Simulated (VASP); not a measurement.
# Si in VASP: settings compared

Aim: see how the results for Si move with the level of theory and the settings. Levels: r2SCAN, PBE. Tasks: single point.

Everything below comes from runs of VASP 6.6.1. Logs are shortened: lines on timing, memory, paths and dates and some standing lists are left out, and cuts for length are marked.

### 1 The cell of the first run

It takes space group P6/mmm (No. 191, hexagonal). The conventional cell has a = 2.652 Å, b = 2.652 Å, c = 2.496 Å, α = 90.00°, β = 90.00°, γ = 120.00°. Within 3.3 Å of Si (site symmetry 6/mmm) lie 8 Si at 2.50 to 2.65 Å.

### 2 Single point, r2SCAN (functional r2SCAN, strained)

POSCAR

```
Si
1.0
    2.6518845070      0.0000000000      0.0000000000
   -1.3259422535      2.2965993509      0.0000000000
    0.0000000000      0.0000000000      2.4958519885
Si
1
Direct
    0.0000000000      0.0000000000      0.0000000000
```

INCAR.step1

```
PREC = Accurate
ENCUT = 520
ISMEAR = 0
SIGMA = 0.1
LREAL = F
LASPH = T
NELM = 80
NBANDS = 8
GGA = PE
ALGO = Normal
EDIFF = 1E-4
LWAVE = T
LCHARG = F
```

INCAR.step2

```
PREC = Accurate
ENCUT = 520
EDIFF = 1E-6
ISMEAR = 0
SIGMA = 0.1
LREAL = F
LASPH = T
NELM = 80
ALGO = Normal
ISIF = 2
LWAVE = F
LCHARG = F
METAGGA = R2SCAN
LMIXTAU = T
NBANDS = 8
ISTART = 1
```

KPOINTS

```
Automatic mesh
0
Gamma
  18 18 16
```

Potentials or basis: VASP PAW PBE potentials, release 64 (Si).

On the command line:

```
cat potpaw_PBE.64/Si/POTCAR > POTCAR
cp INCAR.step1 INCAR
mpirun -np 1 vasp_std > vasp.out
cp INCAR.step2 INCAR
mpirun -np 1 vasp_std > vasp.out
```

OUTCAR:

```text
PREC = Accurate
   ENCUT = 520
   EDIFF = 1E-6
   ISMEAR = 0
   LREAL = F
   LASPH = T
   NELM = 80
   ISIF = 2
   METAGGA = R2SCAN
   ISTART = 1

 ion  position               nearest neighbor table
   1  0.000  0.000  0.000-

  LATTYP: Found a hexagonal cell.
 ALAT       =     2.6518845070
 C/A-ratio  =     0.9411616463

  Lattice vectors:

 A1 = (   2.6518845070,   0.0000000000,   0.0000000000)
 A2 = (  -1.3259422535,   2.2965993509,   0.0000000000)
 A3 = (   0.0000000000,   0.0000000000,   2.4958519885)

Analysis of symmetry for initial positions (statically):
=====================================================================
 Subroutine PRICEL returns:
 Original cell was already a primitive cell.

 Routine SETGRP: Setting up the symmetry group for a
 hexagonal supercell.

 Subroutine GETGRP returns: Found 24 space group operations
 (whereof 24 operations were pure point group operations)
 out of a pool of 24 trial point group operations.

The static configuration has the point symmetry D_6h.

Analysis of symmetry for dynamics (positions and initial velocities):
=====================================================================
 Subroutine PRICEL returns:
 Original cell was already a primitive cell.

 Routine SETGRP: Setting up the symmetry group for a
 hexagonal supercell.

 Subroutine GETGRP returns: Found 24 space group operations
 (whereof 24 operations were pure point group operations)
 out of a pool of 24 trial point group operations.

The dynamic configuration has the point symmetry D_6h.

 Subroutine INISYM returns: Found 24 space group operations
 (whereof 24 operations are pure point group operations),
 and found     1 'primitive' translations

----------------------------------------------------------------------------------------

                                     Primitive cell

  volume of cell :      15.2005

  direct lattice vectors                    reciprocal lattice vectors
     2.651884507  0.000000000  0.000000000     0.377090329  0.217713203  0.000000000
    -1.325942254  2.296599351  0.000000000     0.000000000  0.435426405  0.000000000
     0.000000000  0.000000000  2.495851989     0.000000000  0.000000000  0.400664785

  length of vectors
     2.651884507  2.651884507  2.495851989     0.435426405  0.435426405  0.400664785

  position of ions in fractional coordinates (direct lattice)
     0.000000000  0.000000000  0.000000000

  ion indices of the primitive-cell ions
   primitive index   ion index
                 1           1

----------------------------------------------------------------------------------------

 KPOINTS: Automatic mesh

Automatic generation of k-mesh.
 Grid dimensions read from file:
 generate k-points for:   18   18   16

 Generating k-lattice:

  Cartesian coordinates                     Fractional coordinates (reciprocal lattice)
     0.020949463  0.012095178  0.000000000     0.055555556 -0.000000000  0.000000000
     0.000000000  0.024190356  0.000000000     0.000000000  0.055555556  0.000000000
     0.000000000  0.000000000  0.025041549     0.000000000  0.000000000  0.062500000

  Length of vectors
     0.024190356  0.024190356  0.025041549

  Shift w.r.t. Gamma in fractional coordinates (k-lattice)
     0.000000000  0.000000000  0.000000000

 Subroutine IBZKPT returns following result:
 ===========================================

 Found    333 irreducible k-points:

 Following reciprocal coordinates:
            Coordinates               Weight
  0.000000  0.000000  0.000000      1.000000
  0.055556  0.000000  0.000000      6.000000
  0.111111  0.000000  0.000000      6.000000
  0.166667 -0.000000  0.000000      6.000000
  0.222222  0.000000  0.000000      6.000000
  0.277778 -0.000000  0.000000      6.000000
[... 16 lines left out ...]
  0.333333  0.111111  0.000000     12.000000
  0.388889  0.111111  0.000000     12.000000
 [... further k-points ...]
   k-points           NKPTS =    333   k-points in BZ     NKDIM =    333   number of bands    NBANDS=      8
   number of dos      NEDOS =    301   number of ions     NIONS =      1
   total plane-waves  NPLWV =   8000
   dimension x,y,z NGX =    20 NGY =   20 NGZ =   20
   dimension x,y,z NGXF=    40 NGYF=   40 NGZF=   40
   ions per type =               1
   NGX,Y,Z   is equivalent  to a cutoff of  12.54, 12.54, 13.32 a.u.
   NGXF,Y,Z  is equivalent  to a cutoff of  25.08, 25.08, 26.64 a.u.
 SYSTEM =  unknown system
   PREC   = accura    normal or accurate (medium, high low for compatibility)
   ISTART =      1    job   : 0-new  1-cont  2-samecut
   ICHARG =      0    charge: 1-file 2-atom 10-const
   ISPIN  =      1    spin polarized calculation?
   LNONCOLLINEAR =      F non collinear calculations
   LSORBIT =      F    spin-orbit coupling
   LASPH  =      T    aspherical Exc in radial PAW
   ENCUT  =  520.0 eV  38.22 Ry    6.18 a.u.   4.93  4.93  4.64*2*pi/ulx,y,z
   NELM   =     80;   NELMIN=  2; NELMDL=  0     # of ELM steps
   EDIFF  = 0.1E-05   stopping-criterion for ELM
   LREAL  =      F    real-space projection
   EDIFFG = 0.1E-04   stopping-criterion for IOM
   NSW    =      0    number of steps for IOM
   IBRION =     -1    ionic relax: 0-MD 1-quasi-New 2-CG
   NFREE  =      0    steps in history (QN), initial steepest desc. (CG)
   ISIF   =      2    stress and relaxation
   ISYM   =      2    0-nonsym 1-usesym 2-fastsym
   POTIM  = 0.5000    time-step for ionic-motion
   TEBEG  =    0.0;   TEEND  =   0.0 temperature during run
   PSTRESS=    0.0 pullay stress
   NELECT =       4.0000    total number of electrons
   NUPDOWN=      -1.0000    fix difference up-down
   EMIN   =  10.00;   EMAX   =-10.00  energy-range for DOS
   EFERMI =   0.00;   METHOD = LEGACY
   ISMEAR =     0;   SIGMA  =   0.10  broadening in eV -4-tet -1-fermi 0-gaus
   EFERMI_NEDOS =   21; number of points for ismear=-14 and -15
   IALGO  =     38    algorithm
   IMIX   =      4    mixing-type and parameters
     AMIX     =   0.40;   BMIX     =  1.00
     AMIX_MAG =   1.60;   BMIX_MAG =  1.00
  volume/ion in A,a.u.               =      15.20       102.58
  Fermi-wavevector in a.u.,A,eV,Ry     =   1.049080  1.982474 14.974148  1.100569
  Thomas-Fermi vector in A             =   2.184028
   LORBIT       =      0    0 simple, 1 ext, 2 COOP (PROOUT), +10 PAW based schemes
   METAGGA = R2SCAN    functional components
   LHFCALC =     F    Hartree Fock is set to
   AEXX    =    0.0000 exact exchange contribution
   IVDW    =     0    specifies the selected vdW correction
   LEPSILON=     F    determine dielectric tensor
   LRPA    =     F    only Hartree local field effects (RPA)
 non-spin polarized calculation
 Gauss-broadening in eV      SIGMA  =   0.10
  energy-cutoff  :      520.00
  volume of cell :       15.20
 maximum number of plane-waves:       435
 NGX is ok and might be reduce to    20
   NGX =  9   NGY =  9   NGZ =  9

 number of electron       4.0000000 magnetization

 Free energy of the ion-electron system (eV)
  ---------------------------------------------------
  ext. energy  EPLUGINS =         0.00000000
  ---------------------------------------------------
  free energy    TOTEN  =        -8.32631162 eV

  energy without entropy =       -8.32427642  energy(sigma->0) =       -8.32529402

 E-fermi :   9.2892     XC(G=0): -11.5089

 val. band max:        9.2853671608   @ k =   0.3889   0.0556   0.5000
 cond. band min:       9.2969456954   @ k =   0.3333   0.2222   0.5000
 fundamental gap:      0.0115785346
 Fermi energy:         9.2892149712

 k-point     1 :       0.0000    0.0000    0.0000
  band No.  band energies     occupation
      1      -5.3366      2.00000
      2      17.0996      0.00000
      3      17.4292      0.00000
      4      19.9203      0.00000
      5      19.9203      0.00000
      6      22.1283      0.00000
      7      22.1283      0.00000
      8      27.7775      0.00000

 k-point     2 :       0.0556    0.0000    0.0000
  band No.  band energies     occupation
      1      -5.2471      2.00000
      2      16.7195      0.00000
      3      17.5052      0.00000
      4      19.3054      0.00000
      5      19.3700      0.00000
      6      22.1382      0.00000
      7      22.8987      0.00000
      8      28.7347      0.00000

 k-point     3 :       0.1111    0.0000    0.0000
  band No.  band energies     occupation
      1      -4.9787      2.00000
      2      15.4276      0.00000
      3      17.7328      0.00000
      4      18.2942      0.00000
      5      18.5688      0.00000
      6      22.1868      0.00000
      7      24.3748      0.00000
      8      30.5808      0.00000

 k-point     4 :       0.1667   -0.0000    0.0000
  band No.  band energies     occupation
      1      -4.5325      2.00000
      2      13.4783      0.00000
      3      17.3350      0.00000
      4      17.9985      0.00000
      5      18.1109      0.00000
      6      22.3845      0.00000
      7      26.1040      0.00000
      8      31.7404      0.00000

 k-point     5 :       0.2222    0.0000    0.0000
  band No.  band energies     occupation
      1      -3.9096      2.00000
      2      11.3372      0.00000
      3      16.5016      0.00000
      4      17.5048      0.00000
      5      18.6372      0.00000
      6      22.8059      0.00000
      7      28.0030      0.00000
      8      31.9324      0.00000
[... 177 lines left out ...]
 k-point    22 :       0.2778    0.1111    0.0000
  band No.  band energies     occupation
      1      -1.8809      2.00000
      2       7.4060      2.00000
      3      11.9323      0.00000
      4      19.9876      0.00000
      5      20.3272      0.00000
      6      24.6523      0.00000
      7      28.6541      0.00000
      8      30.2817      0.00000

 k-point    23 :       0.3333    0.1111    0.0000
  band No.  band energies     occupation
      1      -0.7497      2.00000
      2       5.5058      2.00000
      3      11.5200      0.00000
      4      19.8412      0.00000
      5      21.2296      0.00000
      6      25.6191      0.00000
      7      27.1602      0.00000
      8      31.2228      0.00000

 k-point    24 :       0.3889    0.1111    0.0000
  band No.  band energies     occupation
      1       0.5263      2.00000
      2       3.7621      2.00000
      3      11.2743      0.00000
      4      19.7279      0.00000
      5      22.1404      0.00000
      6      25.8792      0.00000
      7      26.6728      0.00000
      8      30.2723      0.00000

 [... further k-points ...]

------------------------ aborting loop because EDIFF is reached ----------------------------------------

  FORCE on cell =-STRESS in cart. coord.  units (eV):
  Direction    XX          YY          ZZ          XY          YZ          ZX
  --------------------------------------------------------------------------------------
  -------------------------------------------------------------------------------------
  Total       -0.2200789     -0.2200789     -0.1079631      0.0000000     -0.0000000      0.0000000
  in kB      -23.1969187    -23.1969187    -11.3796061      0.0000000     -0.0000000      0.0000000
  external PRESSURE =     -19.2578145 kB  Pullay stress =       0.0000000 kB

 VOLUME and BASIS-vectors are now :
 -----------------------------------------------------------------------------
  energy-cutoff  :      520.00
  volume of cell :       15.20
      direct lattice vectors                 reciprocal lattice vectors
     2.651884507  0.000000000  0.000000000     0.377090329  0.217713203  0.000000000
    -1.325942254  2.296599351  0.000000000     0.000000000  0.435426405  0.000000000
     0.000000000  0.000000000  2.495851989     0.000000000  0.000000000  0.400664785

 POSITION                                       TOTAL-FORCE (eV/Angst)
 -----------------------------------------------------------------------------------
      0.00000      0.00000      0.00000         0.000000      0.000000      0.000000
 -----------------------------------------------------------------------------------
    total drift:                               -0.000000      0.000000      0.000000

  FREE ENERGIE OF THE ION-ELECTRON SYSTEM (eV)
  ---------------------------------------------------
  free  energy   TOTEN  =        -8.3263116186 eV

  energy  without entropy=       -8.3242764249  energy(sigma->0) =       -8.32529402
```

It took 2.6 min on 1 thread of Intel Xeon Platinum 8259CL at 2.50GHz (Skylake/Cascade Lake), shared host; peak memory 0.14 GiB.

What came out:

| Item | Value |
| --- | --- |
| Free energy | -8.3263 eV |
| Pressure | -1.9 GPa |
| Band gap on the k mesh | zero (band 2 reaches 17.10 eV, above the bottom of band 3 at 4.59 eV) |

Levels at points of the mesh, in eV from the Fermi level:
```csv
k point,band 1,band 2,band 3,band 4,band 5,band 6,band 7
"(0.00, 0.00, 0.00)",-14.63,7.81,8.14,10.63,10.63,12.84,12.84
"(0.50, 0.00, 0.00)",-7.94,-7.02,5.29,6.81,13.18,15.71,17.80
"(0.00, 0.00, 0.50)",-9.66,-7.37,14.41,14.41,15.63,15.63,17.11
"(0.50, 0.00, 0.50)",-3.17,-2.27,-2.02,1.87,9.07,12.86,12.94
```

Caveat: the cell differs from its parent crystal (functional r2SCAN, strained); the PAW data sets were made with another functional, which shifts forces and pressure a little.

(Continued in part 2 of 2.)
